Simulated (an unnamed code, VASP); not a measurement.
# AlAsO4 (P3_121) in two plane-wave programs, part 2 of 2

Wanted: the spread between two codes on one cell, functional and k mesh. The cell is taken from a series of runs on this material, whose earlier steps may have relaxed, scaled, displaced or heated it; both programs get it as it stands.

VASP 6.6.1 and the unnamed code.

So far: The starting structure; VASP: relaxation of cell and atoms, PBEsol.

## Step 3: unnamed code: relaxation of cell and atoms, PBEsol

Level of this step: the unnamed code beside VASP: Kohn-Sham DFT, plane waves, PBEsol (unnamed code).

The unnamed code runs on its PAW soft_1 files.

The same cell, functional, mesh and smearing now go to the unnamed code.

input.yaml reads:

```yaml
crystal:
  lattice:
    - [5.0270559, 0.0, 0.0]
    - [-2.513528, 4.3535581, 0.0]
    - [0.0, 0.0, 11.2714694]
  atoms:
    - { symbol: Al, position: [0.45591184, 0.0, 0.33333333] }
    - { symbol: Al, position: [0.0, 0.45591184, 0.66666667] }
    - { symbol: Al, position: [0.54408816, 0.54408816, 0.0] }
    - { symbol: As, position: [0.45462312, 0.0, 0.83333333] }
    - { symbol: As, position: [0.0, 0.45462312, 0.16666667] }
    - { symbol: As, position: [0.54537688, 0.54537688, 0.5] }
    - { symbol: O, position: [0.28914094, 0.40391082, 0.1202372] }
    - { symbol: O, position: [0.59608918, 0.88523012, 0.45357053] }
    - { symbol: O, position: [0.11476988, 0.71085906, 0.78690387] }
    - { symbol: O, position: [0.88523012, 0.59608918, 0.54642947] }
    - { symbol: O, position: [0.71085906, 0.11476988, 0.21309613] }
    - { symbol: O, position: [0.40391082, 0.28914094, 0.8797628] }
    - { symbol: O, position: [0.4054683, 0.29931808, 0.38492798] }
    - { symbol: O, position: [0.70068192, 0.10615022, 0.71826131] }
    - { symbol: O, position: [0.89384978, 0.5945317, 0.05159465] }
    - { symbol: O, position: [0.10615022, 0.70068192, 0.28173869] }
    - { symbol: O, position: [0.5945317, 0.89384978, 0.94840535] }
    - { symbol: O, position: [0.29931808, 0.4054683, 0.61507202] }
basis:
  ecutwfc: 420
  xc_grid: 2
hamiltonian:
  xc: pbesol
  pseudopotentials: { kind: paw, paw: { folder: soft_1 }, xc_functional: pbe }
kpoints:
  mp_grid: { grid: [6, 6, 3] }
scf:
  occupations: { method: fermi_dirac, width: 0.01 }
  max_iter: 150
output:
  forces: true
  stress: true
relax:
  f_tol: 0.01
  max_steps: 60
  cell: {}
checkpoint:
  write: "../pbesol.run"
  compress: false
  write_wavefunctions: false
  write_every: 100000
```

Command:

```sh
dft run input.yaml --threads 4 --pin off --max-ram 6594MiB --backend cpu --events-out ev --progress --plain --runs-dir out
```

Numbers of over 12 decimals in the logs are rounded to 6 here.

What it wrote:

```text
Engine: dft, aarch64-unknown-linux-gnu
Pseudopotentials: kind: paw
Pseudopotential: Al, paw, valence charge 3, recommended cutoff 420 eV (normal), soft_1/Al.paw
Pseudopotential: As, paw, valence charge 15, recommended cutoff 420 eV (normal), soft_1/As.paw
Pseudopotential: O, paw, valence charge 6, recommended cutoff 420 eV (normal), soft_1/O.paw
Functional definition: PBEsol
  exchange = pbesol_x
  correlation = pbesol_c
Crystal: 18 atoms, lattice volume = 246.683 Å³
Basis set: ecut = 420 eV, 4891 PW (Γ), exchange–correlation on 72×72×160 points (8 copies of the dense FFT grid, shifted against one another)
Bands: 81, of which v1, the nominal top of the filled ones, is band 63 counted from 1 (62 counted from 0)
Symmetry: 6 space group operations
Space group: P3121 (ITA 152), of the structure as read, at distance tolerance 6.3e-5 Å
k-points: 17 of 108 (time reversal used)
Non-local potential: Al, projectors of the file, l = 0: 2, l = 1: 2, l = 2: 1
Non-local potential: As, projectors of the file, l = 0: 2, l = 1: 2, l = 2: 3, l = 3: 1
Non-local potential: O, projectors of the file, l = 0: 2, l = 1: 2, l = 2: 1
PAW form: soft (Blöchl's): semilocal exchange-correlation on the pseudo side does not see the compensation charge
PAW frozen core: Al, regenerated for the run's functional, and the local potential with it (the file was generated under x = pbe(κ = 0.804, μ = 0.219515), c = pbe(β = 0.066725))
PAW frozen core: As, regenerated for the run's functional, and the local potential with it (the file was generated under x = pbe(κ = 0.804, μ = 0.219515), c = pbe(β = 0.066725))
PAW frozen core: O, regenerated for the run's functional, and the local potential with it (the file was generated under x = pbe(κ = 0.804, μ = 0.219515), c = pbe(β = 0.066725))
PAW one-centre angular grid: Al, 110 points (default); XC on 64 Gauss nodes
PAW one-centre angular grid: As, 590 points (default); XC on 64 Gauss nodes
PAW one-centre angular grid: O, 110 points (default); XC on 64 Gauss nodes
Initial density: superposition of atomic densities (chi_scale 0.1, normalization cell, long waves kept (reshape's long-wave potential 0.04 eV rms))
Initial wavefunctions: pseudopotential atomic-orbital guess
Functional: x = pbesol(κ = 0.804, μ = 0.123457), c = pbesol(β = 0.046)
SCF iter   1: F=—  HF=-22753.759430 eV  |F-HF|=—  |Δ(HF+E_count)|=         —  Δρ=9.79e-2  dr2=1.93e1  ethr=3.10e-3  ⟨swp⟩=6.0  Hψ=5803  notcnv=0  defer=9
preconditioner: auto → Resta (q_TF=auto, 2.439 Å⁻¹)  ε∞=3.1  [insulator: Δε(μ)=4.926 eV  Ē_g=15.974 eV  σ=0.010 eV  W_gap=1.00  n_scr=50 (ndim 8)  ℏωp=23.2 eV  f_vac=0.057  D(μ)=0.00/eV (n_scr^D=0)  ε∞_Penn≈3.1]
SCF iter   2: F=—  HF=-22748.816535 eV  |F-HF|=—  |Δ(HF+E_count)|=    4.94e0  Δρ=4.05e-2  dr2=1.85e0  ethr=3.10e-3  ⟨swp⟩=3.0  Hψ=2654  notcnv=0  defer=184
SCF iter   3: F=—  HF=-22748.477701 eV  |F-HF|=—  |Δ(HF+E_count)|=   3.39e-1  Δρ=1.74e-2  dr2=4.85e-1  ethr=1.47e-3  ⟨swp⟩=2.0  Hψ=1315  notcnv=0  defer=184
SCF iter   4: F=—  HF=-22748.439871 eV  |F-HF|=—  |Δ(HF+E_count)|=   3.78e-2  Δρ=2.19e-3  dr2=9.30e-3  ethr=3.85e-4  ⟨swp⟩=2.9  Hψ=2332  notcnv=0  defer=184
SCF iter   5: F=—  HF=-22748.443459 eV  |F-HF|=—  |Δ(HF+E_count)|=   3.59e-3  Δρ=1.26e-3  dr2=2.63e-3  ethr=7.38e-6  ⟨swp⟩=3.0  Hψ=2453  notcnv=0  defer=184
SCF iter   6: F=—  HF=-22748.449229 eV  |F-HF|=—  |Δ(HF+E_count)|=   5.77e-3  Δρ=1.88e-4  dr2=9.91e-5  ethr=2.09e-6  ⟨swp⟩=3.0  Hψ=2034  notcnv=0  defer=184
SCF iter   7: F=—  HF=-22748.449318 eV  |F-HF|=—  |Δ(HF+E_count)|=   8.84e-5  Δρ=8.96e-5  dr2=1.75e-5  ethr=7.86e-8  ⟨swp⟩=2.0  Hψ=2296  notcnv=0  defer=184
SCF iter   8: F=—  HF=-22748.449334 eV  |F-HF|=—  |Δ(HF+E_count)|=   1.59e-5  Δρ=9.37e-5  dr2=1.65e-5  ethr=1.39e-8  ⟨swp⟩=2.0  Hψ=2009  notcnv=0  defer=184
SCF iter   9: F=—  HF=-22748.449331 eV  |F-HF|=—  |Δ(HF+E_count)|=   2.53e-6  Δρ=8.94e-6  dr2=1.96e-7  ethr=1.31e-8  ⟨swp⟩=2.1  Hψ=1732  notcnv=0  defer=184
SCF iter  10: F=-22748.449332 eV  HF=-22748.449332 eV  |F-HF|=1.86e-8  |Δ(HF+E_count)|=   3.89e-7  Δρ=1.91e-6  dr2=9.55e-9  ethr=7.94e-11  ⟨swp⟩=4.0  Hψ=4382  notcnv=0
SCF 1 converged in 10 iterations: F = -22748.449332 eV  dr2 = 9.55e-9
  greatest PAW one-centre occupation: 1.000 electrons in one spin orbital (limit 2), on the As atom at site 3 (counted from 0), in its partial waves of l = 2
relax step   1: F+E_penalty+E_count = -22748.44933162 eV  Δ(F+E_penalty+E_count) = +0.000e0 eV  max|allowed force component| = 1.468e-1 eV/Å  Δτ_max = 0.0000 Å  P = +1.229 GPa  Ω = 246.683 Å³  (10 SCF iters, dr2 threshold 1.00e-7 eV, accepted)
[...]
relax step   4: F+E_penalty+E_count = -22748.45710272 eV  Δ(F+E_penalty+E_count) = -1.782e-3 eV  max|allowed force component| = 1.563e-2 eV/Å  Δτ_max = 0.0060 Å  P = -0.035 GPa  Ω = 248.782 Å³  energy of the carried Pulay correction = -5.371e-3 eV  (7 SCF iters, dr2 threshold 8.66e-9 eV, accepted)
[...]
relax step   5: F+E_penalty+E_count = -22748.45683562 eV  Δ(F+E_penalty+E_count) = +2.671e-4 eV  max|allowed force component| = 7.339e-4 eV/Å  Δτ_max = 0.0015 Å  P = +0.002 GPa  Ω = 248.920 Å³  energy of the carried Pulay correction = -5.722e-3 eV  (6 SCF iters, dr2 threshold 1.53e-8 eV, accepted)
[...]
relax step   6: F+E_penalty+E_count = -22748.46284267 eV  Δ(F+E_penalty+E_count) = -6.007e-3 eV  max|allowed force component| = 7.077e-4 eV/Å  Δτ_max = 0.0000 Å  P = +0.045 GPa  Ω = 248.920 Å³  stress off target by 4.86e-2 GPa  SCF on the basis re-selected at this cell (its energy is not comparable with the rows above)  (5 SCF iters)
basis re-selected at this cell: Δ(F+E_penalty+E_count) = -6.007e-3 eV, ΔP = +0.043 GPa vs the last step (what re-selecting the basis moved, of the pressure what is left beyond the Pulay correction that the steps carried, after the strain that the cell walked since its last selection, with what the two solves' SCF thresholds leave and, on support functions, any second-order correction that the steps lacked; it is no m [...]
SCF converged after 5 iterations
Free energy (F): -22748.462843 eV
Harris-Foulkes:  -22748.462843 eV  (|F-HF|=1.24e-10)
Internal energy: -22748.462843 eV  (E = F + TS)
E sigma→0 (E₀):  -22748.462843 eV
Fermi energy:    4.557686 eV
--- Per-component energies (eV) ---
  E_band       = -1360.014300
  E_kinetic    = 2395.750047
  E_local      = -13898.430060  (includes V_loc(G=0)·N_el)
  E_nonlocal   = -495.781251
  E_hartree    = 6464.546592
  E_xc         = -1166.196327
  E_vxc        = -1392.310323  (∫ρ·V_xc dr)
  E_paw        = -9186.869818  (= ΣΔE_a)
  E_vpaw       = -898.345166  (= ΣTr[D̂ρ^β])
  E_aug_tail   = 0.009298  (compensation charges beyond the density's cutoff)
  E_ewald      = -6864.871487
  E_core_change = 3.380163  (= ΣΔE_core)
  E_smearing   = -0.000000  (= −TS)
  E_closure    = 0.000000  (closes the sum)
  Σ components = -22748.462843   (vs F -22748.462843, Δ=0.00e0)
--- Forces (eV/Å), atoms counted from 1 ---
  atom   1  Al     0.00022141     0.00000000     0.00000000
  atom   2  Al    -0.00011070     0.00019174     0.00000000
  atom   3  Al    -0.00011070    -0.00019174    -0.00000000
  atom   4  As     0.00047120     0.00000000    -0.00000000
  atom   5  As    -0.00023560     0.00040807     0.00000000
  atom   6  As    -0.00023560    -0.00040807    -0.00000000
  atom   7  O     -0.00012711     0.00015125    -0.00050570
  atom   8  O     -0.00006743    -0.00018571    -0.00050570
  atom   9  O      0.00019454     0.00003445    -0.00050570
  atom  10  O     -0.00012711    -0.00015125     0.00050570
  atom  11  O     -0.00006743     0.00018571     0.00050570
  atom  12  O      0.00019454    -0.00003445     0.00050570
  atom  13  O     -0.00003293     0.00070766     0.00021528
  atom  14  O     -0.00059639    -0.00038235     0.00021528
  atom  15  O      0.00062932    -0.00032531     0.00021528
  atom  16  O     -0.00003293    -0.00070766    -0.00021528
  atom  17  O     -0.00059639     0.00038235    -0.00021528
  atom  18  O      0.00062932     0.00032531    -0.00021528
  max |Σ_I F_I| component: 5.50e-17 eV/Å
--- Stress (GPa, compression-positive) ---
        0.048646      -0.000000       0.000000
       -0.000000       0.048646      -0.000000
        0.000000      -0.000000       0.036260
  P = ⅓ Tr σ = 0.0445 GPa (0.445 kbar)
--- Relaxed structure (5 steps of the walk, 5 accepted, 1 SCFs on fresh bases) ---
  F+E_penalty+E_count = -22748.46284267 eV   max|allowed force component| = 7.077e-4 eV/Å   (the final SCF, on the basis selected at the relaxed cell)
  cell:  # Å, volume = 248.9199 Å³
    - [5.043672, 2.8962931787335637e-8, 1.061782207844694e-18]
    - [-2.521836, 4.367948, -6.818637908171828e-19]
    - [2.3806868147164522e-18, -3.9087199915771555e-19, 11.298877]
  atoms:
    - { symbol: Al, position: [0.457829, 0, 0.333333] }
    - { symbol: Al, position: [-2.804042319638737e-17, 0.457829, 0.666667] }
    - { symbol: Al, position: [0.542171, 0.542171, 0] }
    - { symbol: As, position: [0.455888, 0, 0.833333] }
    - { symbol: As, position: [0, 0.455888, 0.166667] }
    - { symbol: As, position: [0.544112, 0.544112, 0.5] }
    - { symbol: O, position: [0.287510, 0.403112, 0.120693] }
    - { symbol: O, position: [0.596888, 0.884398, 0.454026] }
    - { symbol: O, position: [0.115602, 0.712490, 0.787359] }
    - { symbol: O, position: [0.884398, 0.596888, 0.545974] }
    - { symbol: O, position: [0.712490, 0.115602, 0.212641] }
    - { symbol: O, position: [0.403112, 0.287510, 0.879307] }
    - { symbol: O, position: [0.405158, 0.298685, 0.385012] }
    - { symbol: O, position: [0.701315, 0.106472, 0.718346] }
    - { symbol: O, position: [0.893528, 0.594842, 0.051679] }
    - { symbol: O, position: [0.106472, 0.701315, 0.281654] }
    - { symbol: O, position: [0.594842, 0.893528, 0.948321] }
    - { symbol: O, position: [0.298685, 0.405158, 0.614988] }
```

Wall time 37 s (4 threads of Arm Neoverse V2, shared host); peak memory 0.84 GiB.

In the SCF lines HF is the Harris–Foulkes energy and dr2 the Hartree energy of the density residual, in eV; the loop may stop once dr2 is under the threshold and the program's other checks hold. Hψ counts applications of the Hamiltonian.

## Step 4: Side by side

Known differences besides the potentials themselves: the data sets hold 126 valence electrons in the unnamed code (on its PAW soft_1 files) and 96 in VASP; the cutoff is 420 eV in the unnamed code and 600 eV in VASP; the unnamed code makes its cores anew for this functional, VASP keeps those of its PBE data sets; the unnamed code adds a Pulay correction to the stress that steers its cell, VASP none. Total energies have different zeros and are not compared.

Both answers:

```
                                         quantity  unnamed   VASP  difference
                                      volume (Å³)  248.92  248.66     +0.10 %
edge a after relaxation, in the typed setting (Å)   5.044   5.038     +0.11 %
edge c after relaxation, in the typed setting (Å)  11.299  11.311     -0.11 %
```

## Step 5: Summary of results

| Property | Result |
| --- | --- |
| difference in edge c after relaxation, in the typed setting (relaxation of cell and atoms, PBEsol) | -0.11 % |

In words: The difference in edge c after relaxation, in the typed setting is -0.11 % (relaxation of cell and atoms, PBEsol), within the 1.2 % picked in this series as the mark of a large difference, as far as the stopping tolerances let one tell. The data sets hold unlike numbers of valence electrons (126 in the unnamed code and 96 in VASP), so part of the differences may come from the potentials. Such differences can come from data sets, numerical settings and the points named under the comparisons, not from the functional's error against experiment.

[Lines on the potential files, build, host, timing and source positions are cut from VASP's logs without a mark.]

[Logs are printed without paths, hosts, clocks, repeated set-up lines and the standing remarks that a program may print on its own settings, such as how far it seeks lower states.]

[Hosts, paths, dates, database ids (printed as entryN), source tags and the programs' standing remarks are cut or masked in the printed files.]

[VASP runs that did not converge can be left out without a line of their own.]
